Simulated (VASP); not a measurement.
# SrCd3 (Fm-3m) in VASP: notebook

Runs on SrCd3. Level: PBEsol. Tasks: single point, relaxation of cell and atoms.

All numbers are computed with VASP 6.6.1; they aren't measurements. Logs are shortened: lines on timing, memory, paths and dates and some standing lists are left out, and cuts for length are marked.

## Step 1: The cell of the first run

Symmetry: Fm-3m, No. 225, cubic system. The conventional cell has a = 7.314 Å, b = 7.314 Å, c = 7.314 Å, α = 90.00°, β = 90.00°, γ = 90.00°. Sr (site symmetry m-3m) has 14 Cd at 3.17 to 3.66 Å within 4.2 Å. Within 4.2 Å of Cd (site symmetry -43m) lie 4 Sr at 3.17 Å and 10 Cd at 3.17 to 3.66 Å. Cd (site symmetry m-3m) has 8 Cd at 3.17 Å and 6 Sr at 3.66 Å within 4.2 Å.

## Step 2: Single point, PBEsol

File INCAR:

```
SYSTEM = SrCd3
PREC = Accurate
ENCUT = 520
EDIFF = 1E-7
ISMEAR = 1
SIGMA = 0.02
LREAL = .False.
LASPH = .True.
NELM = 100
ALGO = Normal
ISIF = 2
LWAVE = .False.
LCHARG = .False.
GGA = PS
NBANDS = 31
```

File KPOINTS:

```
Automatic mesh
0
Gamma
  6 6 6
  0 0 0
```

File POSCAR:

```
SrCd3
1.0
    0.0000000000      3.6569382252      3.6569382252
    3.6569382252      0.0000000000      3.6569382252
    3.6569382252      3.6569382252      0.0000000000
Sr Cd
1 3
Direct
    0.0000000000      0.0000000000      0.0000000000
    0.2500000000      0.2500000000      0.2500000000
    0.7500000000      0.7500000000      0.7500000000
    0.5000000000      0.5000000000      0.5000000000
```

Potentials or basis: VASP PAW PBE potentials, release 64 (Sr_sv, Cd).

Run with:

```sh
$ cat potpaw_PBE.64/Sr_sv/POTCAR potpaw_PBE.64/Cd/POTCAR > POTCAR
$ mpirun -np 1 vasp_std > vasp.out
```

OUTCAR:

```text
SYSTEM = SrCd3
   PREC = Accurate
   ENCUT = 520
   EDIFF = 1E-7
   ISMEAR = 1
   LREAL = .False.
   LASPH = .True.
   NELM = 100
   ISIF = 2
   GGA = PS

 ion  position               nearest neighbor table
   1  0.000  0.000  0.000-   2 3.17   3 3.17   3 3.17   3 3.17   3 3.17   2 3.17   2 3.17   2 3.17
                             4 3.66   4 3.66   4 3.66   4 3.66   4 3.66   4 3.66
   2  0.250  0.250  0.250-   1 3.17   4 3.17   1 3.17   1 3.17   1 3.17   4 3.17   4 3.17   4 3.17
                             3 3.66   3 3.66   3 3.66   3 3.66   3 3.66   3 3.66
   3  0.750  0.750  0.750-   1 3.17   4 3.17   4 3.17   4 3.17   4 3.17   1 3.17   1 3.17   1 3.17
                             2 3.66   2 3.66   2 3.66   2 3.66   2 3.66   2 3.66
   4  0.500  0.500  0.500-   2 3.17   3 3.17   2 3.17   2 3.17   2 3.17   3 3.17   3 3.17   3 3.17
                             1 3.66   1 3.66   1 3.66   1 3.66   1 3.66   1 3.66

  LATTYP: Found a face centered cubic cell.
 ALAT       =     7.3138764504

  Lattice vectors:

 A1 = (   0.0000000000,   3.6569382252,   3.6569382252)
 A2 = (   3.6569382252,   0.0000000000,   3.6569382252)
 A3 = (   3.6569382252,   3.6569382252,   0.0000000000)

Analysis of symmetry for initial positions (statically):
=====================================================================
 Subroutine PRICEL returns:
 Original cell was already a primitive cell.

 Routine SETGRP: Setting up the symmetry group for a
 face centered cubic supercell.

 Subroutine GETGRP returns: Found 48 space group operations
 (whereof 48 operations were pure point group operations)
 out of a pool of 48 trial point group operations.

The static configuration has the point symmetry O_h .

Analysis of symmetry for dynamics (positions and initial velocities):
=====================================================================
 Subroutine PRICEL returns:
 Original cell was already a primitive cell.

 Routine SETGRP: Setting up the symmetry group for a
 face centered cubic supercell.

 Subroutine GETGRP returns: Found 48 space group operations
 (whereof 48 operations were pure point group operations)
 out of a pool of 48 trial point group operations.

The dynamic configuration has the point symmetry O_h .

 Subroutine INISYM returns: Found 48 space group operations
 (whereof 48 operations are pure point group operations),
 and found     1 'primitive' translations

----------------------------------------------------------------------------------------

                                     Primitive cell

  volume of cell :      97.8099

  direct lattice vectors                    reciprocal lattice vectors
     0.000000000  3.656938225  3.656938225    -0.136726400  0.136726400  0.136726400
     3.656938225  0.000000000  3.656938225     0.136726400 -0.136726400  0.136726400
     3.656938225  3.656938225  0.000000000     0.136726400  0.136726400 -0.136726400

  length of vectors
     5.171691635  5.171691635  5.171691635     0.236817072  0.236817072  0.236817072

  position of ions in fractional coordinates (direct lattice)
     0.000000000  0.000000000  0.000000000
     0.250000000  0.250000000  0.250000000
     0.750000000  0.750000000  0.750000000
     0.500000000  0.500000000  0.500000000

  ion indices of the primitive-cell ions
   primitive index   ion index
                 1           1
                 2           2
                 3           3
                 4           4

----------------------------------------------------------------------------------------

 KPOINTS: Automatic mesh

Automatic generation of k-mesh.
 Grid dimensions read from file:
 generate k-points for:    6    6    6

 Generating k-lattice:

  Cartesian coordinates                     Fractional coordinates (reciprocal lattice)
    -0.022787733  0.022787733  0.022787733     0.166666667  0.000000000  0.000000000
     0.022787733 -0.022787733  0.022787733     0.000000000  0.166666667  0.000000000
     0.022787733  0.022787733 -0.022787733     0.000000000  0.000000000  0.166666667

  Length of vectors
     0.039469512  0.039469512  0.039469512

  Shift w.r.t. Gamma in fractional coordinates (k-lattice)
     0.000000000  0.000000000  0.000000000

 Subroutine IBZKPT returns following result:
 ===========================================

 Found     16 irreducible k-points:

 Following reciprocal coordinates:
            Coordinates               Weight
  0.000000  0.000000  0.000000      1.000000
  0.166667  0.000000  0.000000      8.000000
  0.333333  0.000000  0.000000      8.000000
  0.500000  0.000000  0.000000      4.000000
  0.166667  0.166667  0.000000      6.000000
  0.333333  0.166667  0.000000     24.000000
[... 8 lines left out ...]
 -0.333333  0.333333  0.166667     24.000000
 -0.333333  0.500000  0.166667     12.000000
   k-points           NKPTS =     16   k-points in BZ     NKDIM =     16   number of bands    NBANDS=     31
   number of dos      NEDOS =    301   number of ions     NIONS =      4
   total plane-waves  NPLWV =  64000
   dimension x,y,z NGX =    40 NGY =   40 NGZ =   40
   dimension x,y,z NGXF=    80 NGYF=   80 NGZF=   80
   ions per type =               1   3
   NGX,Y,Z   is equivalent  to a cutoff of  12.86, 12.86, 12.86 a.u.
   NGXF,Y,Z  is equivalent  to a cutoff of  25.72, 25.72, 25.72 a.u.
 SYSTEM =  SrCd3
   PREC   = accura    normal or accurate (medium, high low for compatibility)
   ISTART =      0    job   : 0-new  1-cont  2-samecut
   ICHARG =      2    charge: 1-file 2-atom 10-const
   ISPIN  =      1    spin polarized calculation?
   LNONCOLLINEAR =      F non collinear calculations
   LSORBIT =      F    spin-orbit coupling
   LASPH  =      T    aspherical Exc in radial PAW
   ENCUT  =  520.0 eV  38.22 Ry    6.18 a.u.   9.62  9.62  9.62*2*pi/ulx,y,z
   NELM   =    100;   NELMIN=  2; NELMDL= -5     # of ELM steps
   EDIFF  = 0.1E-06   stopping-criterion for ELM
   LREAL  =      F    real-space projection
   EDIFFG = 0.1E-05   stopping-criterion for IOM
   NSW    =      0    number of steps for IOM
   IBRION =     -1    ionic relax: 0-MD 1-quasi-New 2-CG
   NFREE  =      0    steps in history (QN), initial steepest desc. (CG)
   ISIF   =      2    stress and relaxation
   ISYM   =      2    0-nonsym 1-usesym 2-fastsym
   POTIM  = 0.5000    time-step for ionic-motion
   TEBEG  =    0.0;   TEEND  =   0.0 temperature during run
   PSTRESS=    0.0 pullay stress
   NELECT =      46.0000    total number of electrons
   NUPDOWN=      -1.0000    fix difference up-down
   EMIN   =  10.00;   EMAX   =-10.00  energy-range for DOS
   EFERMI =   0.00;   METHOD = LEGACY
   ISMEAR =     1;   SIGMA  =   0.02  broadening in eV -4-tet -1-fermi 0-gaus
   EFERMI_NEDOS =   21; number of points for ismear=-14 and -15
   IALGO  =     38    algorithm
   IMIX   =      4    mixing-type and parameters
     AMIX     =   0.40;   BMIX     =  1.00
     AMIX_MAG =   1.60;   BMIX_MAG =  1.00
  volume/ion in A,a.u.               =      24.45       165.01
  Fermi-wavevector in a.u.,A,eV,Ry     =   1.273112  2.405832 22.052503  1.620813
  Thomas-Fermi vector in A             =   2.405953
   LORBIT       =      0    0 simple, 1 ext, 2 COOP (PROOUT), +10 PAW based schemes
   GGA     = PS    functional components
   LHFCALC =     F    Hartree Fock is set to
   AEXX    =    0.0000 exact exchange contribution
   IVDW    =     0    specifies the selected vdW correction
   LEPSILON=     F    determine dielectric tensor
   LRPA    =     F    only Hartree local field effects (RPA)
 non-spin polarized calculation
 Methfessel and Paxton  Order N= 1 SIGMA  =   0.02
  energy-cutoff  :      520.00
  volume of cell :       97.81
 maximum number of plane-waves:      2685
 NGX is ok and might be reduce to    40
   NGX = 19   NGY = 19   NGZ = 19

 number of electron      46.0000020 magnetization

 Free energy of the ion-electron system (eV)
  ---------------------------------------------------
  ext. energy  EPLUGINS =         0.00000000
  ---------------------------------------------------
  free energy    TOTEN  =        -6.37990499 eV

  energy without entropy =       -6.37977366  energy(sigma->0) =       -6.37986121

 E-fermi :   2.5993     XC(G=0): -10.5452

 val. band max:        2.5874249876   @ k =  -0.3333   0.1667   0.0000
 cond. band min:       2.7278323893   @ k =   0.1667   0.1667   0.0000
 fundamental gap:      0.1404074017
 Fermi energy:         2.5992770009

 k-point     1 :       0.0000    0.0000    0.0000
  band No.  band energies     occupation
      1     -32.5419      2.00000
      2     -14.6979      2.00000
      3     -14.6979      2.00000
      4     -14.6979      2.00000
      5      -6.4636      2.00000
      6      -6.4636      2.00000
[... 23 lines left out ...]
     30       6.0208      0.00000
     31       8.7185      0.00000

 k-point     2 :       0.1667    0.0000    0.0000
  band No.  band energies     occupation
      1     -32.5415      2.00000
      2     -14.7090      2.00000
      3     -14.6990      2.00000
      4     -14.6990      2.00000
      5      -6.4093      2.00000
      6      -6.4093      2.00000
[... 23 lines left out ...]
     30       7.2708      0.00000
     31       7.6658      0.00000

 k-point     3 :       0.3333    0.0000    0.0000
  band No.  band energies     occupation
      1     -32.5408      2.00000
      2     -14.7306      2.00000
      3     -14.7011      2.00000
      4     -14.7011      2.00000
      5      -6.3256      2.00000
      6      -6.2892      2.00000
[... 23 lines left out ...]
     30       7.4992      0.00000
     31       8.9532      0.00000

 k-point     4 :       0.5000    0.0000    0.0000
  band No.  band energies     occupation
      1     -32.5405      2.00000
      2     -14.7412      2.00000
      3     -14.7022      2.00000
      4     -14.7022      2.00000
      5      -6.3001      2.00000
      6      -6.3001      2.00000
[... 23 lines left out ...]
     30      10.0764      0.00000
     31      10.0764      0.00000

 k-point     5 :       0.1667    0.1667    0.0000
  band No.  band energies     occupation
      1     -32.5414      2.00000
      2     -14.7110      2.00000
      3     -14.6999      2.00000
      4     -14.6999      2.00000
      5      -6.4188      2.00000
      6      -6.3678      2.00000
[... 23 lines left out ...]
     30       7.4225      0.00000
     31       7.8926      0.00000
[... 270 lines left out ...]
     30      10.2459      0.00000
     31      10.4891      0.00000

 k-point    14 :       0.5000    0.3333    0.1667
  band No.  band energies     occupation
      1     -32.5404      2.00000
      2     -14.7307      2.00000
      3     -14.7110      2.00000
      4     -14.7040      2.00000
      5      -6.3697      2.00000
      6      -6.3060      2.00000
[... 23 lines left out ...]
     30       7.5093      0.00000
     31       9.6801      0.00000

 k-point    15 :      -0.3333    0.3333    0.1667
  band No.  band energies     occupation
      1     -32.5401      2.00000
      2     -14.7291      2.00000
      3     -14.7183      2.00000
      4     -14.7054      2.00000
      5      -6.3365      2.00000
      6      -6.3257      2.00000
[... 23 lines left out ...]
     30       8.9176      0.00000
     31       9.5640      0.00000

 k-point    16 :      -0.3333    0.5000    0.1667
  band No.  band energies     occupation
      1     -32.5400      2.00000
      2     -14.7327      2.00000
      3     -14.7147      2.00000
      4     -14.7074      2.00000
      5      -6.3466      2.00000
      6      -6.3310      2.00000
[... 23 lines left out ...]
     30       9.6146      0.00000
     31       9.7110      0.00000

------------------------ aborting loop because EDIFF is reached ----------------------------------------

  FORCE on cell =-STRESS in cart. coord.  units (eV):
  Direction    XX          YY          ZZ          XY          YZ          ZX
  --------------------------------------------------------------------------------------
  -------------------------------------------------------------------------------------
  Total        0.1126796      0.1126796      0.1126796      0.0000000     -0.0000000      0.0000000
  in kB        1.8457510      1.8457510      1.8457510      0.0000000     -0.0000000      0.0000000
  external PRESSURE =       1.8457510 kB  Pullay stress =       0.0000000 kB

 VOLUME and BASIS-vectors are now :
 -----------------------------------------------------------------------------
  energy-cutoff  :      520.00
  volume of cell :       97.81
      direct lattice vectors                 reciprocal lattice vectors
     0.000000000  3.656938225  3.656938225    -0.136726400  0.136726400  0.136726400
     3.656938225  0.000000000  3.656938225     0.136726400 -0.136726400  0.136726400
     3.656938225  3.656938225  0.000000000     0.136726400  0.136726400 -0.136726400

 POSITION                                       TOTAL-FORCE (eV/Angst)
 -----------------------------------------------------------------------------------
      0.00000      0.00000      0.00000         0.000000     -0.000000     -0.000000
      1.82847      1.82847      1.82847         0.000000      0.000000      0.000000
      5.48541      5.48541      5.48541        -0.000000     -0.000000     -0.000000
      3.65694      3.65694      3.65694         0.000000     -0.000000     -0.000000
 -----------------------------------------------------------------------------------
    total drift:                               -0.000000     -0.000000      0.000000

  FREE ENERGIE OF THE ION-ELECTRON SYSTEM (eV)
  ---------------------------------------------------
  free  energy   TOTEN  =        -6.3799049870 eV

  energy  without entropy=       -6.3797736556  energy(sigma->0) =       -6.37986121
```

Run time: 47 s. Hardware: 1 thread of Intel Xeon Platinum 8259CL at 2.50GHz (Skylake/Cascade Lake), shared host; peak memory 0.25 GiB.

Results:

| Item | Value |
| --- | --- |
| Free energy | -6.3799 eV |
| Pressure | 0.2 GPa |
| Band gap on the k mesh | zero (bands 23 and 24 overlap by 1.52 eV) |

Caveat: the PAW data sets were made with another functional, which shifts forces and pressure a little.

[end of part 1 of 2]
